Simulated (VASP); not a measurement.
# ZnSn3 (Fm-3m) in VASP: a series of runs

ZnSn3 is run at these levels: PBEsol; tasks: single point.

All numbers are computed with VASP 6.6.1; they aren't measurements. Logs are shortened: lines on timing, memory, paths and dates and some standing lists are left out, and cuts for length are marked.

## Step 1: The cell of the first run

Symmetry: Fm-3m, No. 225, cubic system. The conventional cell has a = 7.401 Å, b = 7.401 Å, c = 7.401 Å, α = 90.00°, β = 90.00°, γ = 90.00°. Within 4.2 Å of Zn (site symmetry m-3m) lie 14 Sn at 3.20 to 3.70 Å. Within 4.2 Å of Sn (site symmetry -43m) lie 4 Zn at 3.20 Å and 10 Sn at 3.20 to 3.70 Å. Sn (site symmetry m-3m) has 8 Sn at 3.20 Å and 6 Zn at 3.70 Å within 4.2 Å.

## Step 2: Single point, PBEsol

The input, INCAR:

```
SYSTEM = ZnSn3
  ALGO = Normal
  EDIFF = 1E-6
  ENCUT = 520
  GGA = PS
  ISIF = 2
  ISMEAR = -1
  LASPH = .True.
  LCHARG = .False.
  LREAL = .False.
  LWAVE = .False.
  NBANDS = 35
  NELM = 100
  PREC = Accurate
  SIGMA = 0.05
```

The input, KPOINTS:

```
k-points
0
Gamma
  6 6 6
  0 0 0
```

The input, POSCAR:

```
ZnSn3
1.0
    0.0000000000      3.7006940000      3.7006940000
    3.7006940000      0.0000000000      3.7006940000
    3.7006940000      3.7006940000      0.0000000000
Zn Sn
1 3
Direct
    0.0000000000      0.0000000000      0.0000000000
    0.2500000000      0.2500000000      0.2500000000
    0.7500000000      0.7500000000      0.7500000000
    0.5000000000      0.5000000000      0.5000000000
```

Potentials or basis: VASP PAW PBE potentials, release 64 (Zn, Sn_d).

The run is started by

```
> cat potpaw_PBE.64/Zn/POTCAR potpaw_PBE.64/Sn_d/POTCAR > POTCAR
> mpirun -np 1 vasp_std > vasp.out
```

OUTCAR:

```text
SYSTEM = ZnSn3
   EDIFF = 1E-6
   ENCUT = 520
   GGA = PS
   ISIF = 2
   ISMEAR = -1
   LASPH = .True.
   LREAL = .False.
   NELM = 100
   PREC = Accurate

 ion  position               nearest neighbor table
   1  0.000  0.000  0.000-   3 3.20   3 3.20   3 3.20   2 3.20   3 3.20   2 3.20   2 3.20   2 3.20

   2  0.250  0.250  0.250-   1 3.20   1 3.20   1 3.20   1 3.20   4 3.20   4 3.20   4 3.20   4 3.20
                             3 3.70   3 3.70   3 3.70   3 3.70   3 3.70   3 3.70
   3  0.750  0.750  0.750-   4 3.20   4 3.20   4 3.20   1 3.20   4 3.20   1 3.20   1 3.20   1 3.20
                             2 3.70   2 3.70   2 3.70   2 3.70   2 3.70   2 3.70
   4  0.500  0.500  0.500-   2 3.20   2 3.20   2 3.20   2 3.20   3 3.20   3 3.20   3 3.20   3 3.20

  LATTYP: Found a face centered cubic cell.
 ALAT       =     7.4013880000

  Lattice vectors:

 A1 = (   0.0000000000,   3.7006940000,   3.7006940000)
 A2 = (   3.7006940000,   0.0000000000,   3.7006940000)
 A3 = (   3.7006940000,   3.7006940000,   0.0000000000)

Analysis of symmetry for initial positions (statically):
=====================================================================
 Subroutine PRICEL returns:
 Original cell was already a primitive cell.

 Routine SETGRP: Setting up the symmetry group for a
 face centered cubic supercell.

 Subroutine GETGRP returns: Found 48 space group operations
 (whereof 48 operations were pure point group operations)
 out of a pool of 48 trial point group operations.

The static configuration has the point symmetry O_h .

Analysis of symmetry for dynamics (positions and initial velocities):
=====================================================================
 Subroutine PRICEL returns:
 Original cell was already a primitive cell.

 Routine SETGRP: Setting up the symmetry group for a
 face centered cubic supercell.

 Subroutine GETGRP returns: Found 48 space group operations
 (whereof 48 operations were pure point group operations)
 out of a pool of 48 trial point group operations.

The dynamic configuration has the point symmetry O_h .

 Subroutine INISYM returns: Found 48 space group operations
 (whereof 48 operations are pure point group operations),
 and found     1 'primitive' translations

----------------------------------------------------------------------------------------

                                     Primitive cell

[... 83 lines left out ...]
   ENCUT  =  520.0 eV  38.22 Ry    6.18 a.u.   9.73  9.73  9.73*2*pi/ulx,y,z
   NELM   =    100;   NELMIN=  2; NELMDL= -5     # of ELM steps
   EDIFF  = 0.1E-05   stopping-criterion for ELM
   LREAL  =      F    real-space projection
   EDIFFG = 0.1E-04   stopping-criterion for IOM
   NSW    =      0    number of steps for IOM
   IBRION =     -1    ionic relax: 0-MD 1-quasi-New 2-CG
   NFREE  =      0    steps in history (QN), initial steepest desc. (CG)
   ISIF   =      2    stress and relaxation
   ISYM   =      2    0-nonsym 1-usesym 2-fastsym
   POTIM  = 0.5000    time-step for ionic-motion
   TEBEG  =    0.0;   TEEND  =   0.0 temperature during run
   PSTRESS=    0.0 pullay stress
   NELECT =      54.0000    total number of electrons
   NUPDOWN=      -1.0000    fix difference up-down
   EMIN   =  10.00;   EMAX   =-10.00  energy-range for DOS
   EFERMI =   0.00;   METHOD = LEGACY
   ISMEAR =    -1;   SIGMA  =   0.05  broadening in eV -4-tet -1-fermi 0-gaus
   EFERMI_NEDOS =   21; number of points for ismear=-14 and -15
   IALGO  =     38    algorithm
   IMIX   =      4    mixing-type and parameters
     AMIX     =   0.40;   BMIX     =  1.00
     AMIX_MAG =   1.60;   BMIX_MAG =  1.00
  volume/ion in A,a.u.               =      25.34       171.01
  Fermi-wavevector in a.u.,A,eV,Ry     =   1.327128  2.507909 23.963527  1.761270
  Thomas-Fermi vector in A             =   2.456464
   LORBIT       =      0    0 simple, 1 ext, 2 COOP (PROOUT), +10 PAW based schemes
   GGA     = PS    functional components
   LHFCALC =     F    Hartree Fock is set to
   AEXX    =    0.0000 exact exchange contribution
   IVDW    =     0    specifies the selected vdW correction
   LEPSILON=     F    determine dielectric tensor
   LRPA    =     F    only Hartree local field effects (RPA)
 non-spin polarized calculation
  energy-cutoff  :      520.00
  volume of cell :      101.36
 maximum number of plane-waves:      2764
   NGX = 19   NGY = 19   NGZ = 19

 number of electron      54.0000001 magnetization

 Free energy of the ion-electron system (eV)
  ---------------------------------------------------
  ext. energy  EPLUGINS =         0.00000000
  ---------------------------------------------------
  free energy    TOTEN  =       -13.71385917 eV

  energy without entropy =      -13.68023789  energy(sigma->0) =      -13.69704853

 E-fermi :   6.7693     XC(G=0): -10.4761

 val. band max:        6.7572885792   @ k =   0.0000   0.0000   0.0000
 cond. band min:       6.8095471592   @ k =  -0.3333   0.1667   0.0000
 fundamental gap:      0.0522585800
 Fermi energy:         6.7692827126

 k-point     1 :       0.0000    0.0000    0.0000
  band No.  band energies     occupation
      1     -14.8052      2.00000
      2     -14.8052      2.00000
      3     -14.8052      2.00000
      4     -14.8038      2.00000
      5     -14.8038      2.00000
      6     -14.7285      2.00000
[... 597 lines left out ...]
     34      12.3645      0.00000
     35      12.7876      0.00000

------------------------ aborting loop because EDIFF is reached ----------------------------------------

  FORCE on cell =-STRESS in cart. coord.  units (eV):
  Direction    XX          YY          ZZ          XY          YZ          ZX
  --------------------------------------------------------------------------------------
  -------------------------------------------------------------------------------------
  Total       -1.7951467     -1.7951467     -1.7951467      0.0000000      0.0000000     -0.0000000
  in kB      -28.3746815    -28.3746815    -28.3746815      0.0000000      0.0000000     -0.0000000
  external PRESSURE =     -28.3746815 kB  Pullay stress =       0.0000000 kB

 VOLUME and BASIS-vectors are now :
 -----------------------------------------------------------------------------
  energy-cutoff  :      520.00
  volume of cell :      101.36
      direct lattice vectors                 reciprocal lattice vectors
     0.000000000  3.700694000  3.700694000    -0.135109793  0.135109793  0.135109793
     3.700694000  0.000000000  3.700694000     0.135109793 -0.135109793  0.135109793
     3.700694000  3.700694000  0.000000000     0.135109793  0.135109793 -0.135109793

 POSITION                                       TOTAL-FORCE (eV/Angst)
 -----------------------------------------------------------------------------------
      0.00000      0.00000      0.00000        -0.000000     -0.000000     -0.000000
      1.85035      1.85035      1.85035         0.000000      0.000000      0.000000
      5.55104      5.55104      5.55104         0.000000      0.000000      0.000000
      3.70069      3.70069      3.70069        -0.000000     -0.000000     -0.000000
 -----------------------------------------------------------------------------------
    total drift:                               -0.000000      0.000000      0.000000

  FREE ENERGIE OF THE ION-ELECTRON SYSTEM (eV)
  ---------------------------------------------------
  free  energy   TOTEN  =       -13.7138591708 eV

  energy  without entropy=      -13.6802378913  energy(sigma->0) =      -13.69704853
```

OSZICAR:

```text
N       E                     dE             d eps       ncg     rms          rms(c)
DAV:   1     0.487967926331E+03    0.48797E+03   -0.27360E+04  1123   0.244E+03
DAV:   2     0.526164014008E+02   -0.43535E+03   -0.42834E+03  1120   0.558E+02
DAV:   3    -0.110414019457E+02   -0.63658E+02   -0.62945E+02  1223   0.189E+02
DAV:   4    -0.138598175868E+02   -0.28184E+01   -0.28041E+01  1284   0.424E+01
DAV:   5    -0.139369996539E+02   -0.77182E-01   -0.77172E-01  1437   0.712E+00    0.295E+00
DAV:   6    -0.137391980773E+02    0.19780E+00   -0.80338E-01  1357   0.128E+01    0.203E+00
DAV:   7    -0.137195503003E+02    0.19648E-01   -0.10959E-01  1248   0.371E+00    0.879E-01
DAV:   8    -0.137140965836E+02    0.54537E-02   -0.14330E-02  1286   0.127E+00    0.170E-01
DAV:   9    -0.137138594242E+02    0.23716E-03   -0.18275E-03  1390   0.788E-01    0.432E-02
DAV:  10    -0.137138619139E+02   -0.24898E-05   -0.49772E-04  1367   0.238E-01    0.220E-02
DAV:  11    -0.137138592500E+02    0.26639E-05   -0.24972E-05  1712   0.902E-02    0.857E-03
DAV:  12    -0.137138591708E+02    0.79183E-07   -0.54272E-06  1323   0.475E-02
   1 F= -.13713859E+02 E0= -.13697049E+02  d E =-.336213E-01
```

It took 25 s on 1 thread of AMD EPYC 9R45 (Zen 5), shared host; peak memory 0.22 GiB.

Results:

```yaml
Free_energy: -13.7139 eV
Pressure: -2.8 GPa
Band_gap_on_the_k_mesh: zero (bands 27 and 28 overlap by 4.29 eV)
```

Levels at points of the mesh, in eV from the Fermi level:
```tsv
k point	band 25	band 26	band 27	band 28	band 29	band 30
(0.00, 0.00, 0.00)	-1.22	-1.22	-1.05	-1.05	-1.05	-0.01
(0.50, 0.00, 0.00)	-2.24	-2.24	-1.38	-1.38	1.90	2.08
(0.50, 0.50, 0.00)	-4.14	-4.10	2.91	2.91	2.93	3.44
```

Caveat: the PAW data sets were made with another functional, which shifts forces and pressure a little; spin-orbit coupling is left out, which moves the levels of the heavy elements.

## Step 3: Single point, PBEsol

The input, INCAR:

```
PREC = Accurate
ENCUT = 520
EDIFF = 1E-7
ISMEAR = -1
SIGMA = 0.05
LREAL = False
LASPH = True
NELM = 80
ALGO = Normal
ISIF = 2
LWAVE = False
LCHARG = False
GGA = PS
NBANDS = 35
```

The input, KPOINTS:

```
Automatic mesh
0
Gamma
  6 6 6
```

POSCAR is that of step 2.

Potentials or basis: VASP PAW PBE potentials, release 64 (Zn, Sn_d).

The run is started by

```
> cat potpaw_PBE.64/Zn/POTCAR potpaw_PBE.64/Sn_d/POTCAR > POTCAR
> mpirun -np 1 vasp_std > vasp.out
```

It took 31 s on 1 thread of AMD EPYC 9R45 (Zen 5), shared host; peak memory 0.22 GiB.

The run converged. Its results:

| Item | Value |
| --- | --- |
| Free energy | -13.7139 eV |
| Pressure | -2.8 GPa |
| Band gap on the k mesh | zero (bands 27 and 28 overlap by 4.29 eV) |

Levels at points of the mesh, in eV from the Fermi level:
```
           k point  band 23  band 24  band 25  band 26  band 27  band 28  band 29  band 30  band 31  band 32
(0.00, 0.00, 0.00)    -3.71    -1.22    -1.22    -1.22    -1.05    -1.05    -1.05    -0.01     0.73     0.73
(0.50, 0.00, 0.00)    -4.96    -2.81    -2.24    -2.24    -1.38    -1.38     1.90     2.08     3.77     3.77
(0.50, 0.50, 0.00)    -5.94    -4.14    -4.14    -4.10     2.91     2.91     2.93     3.44     3.72     3.72
```

Caveat: the PAW data sets were made with another functional, which shifts forces and pressure a little; spin-orbit coupling is left out, which moves the levels of the heavy elements.
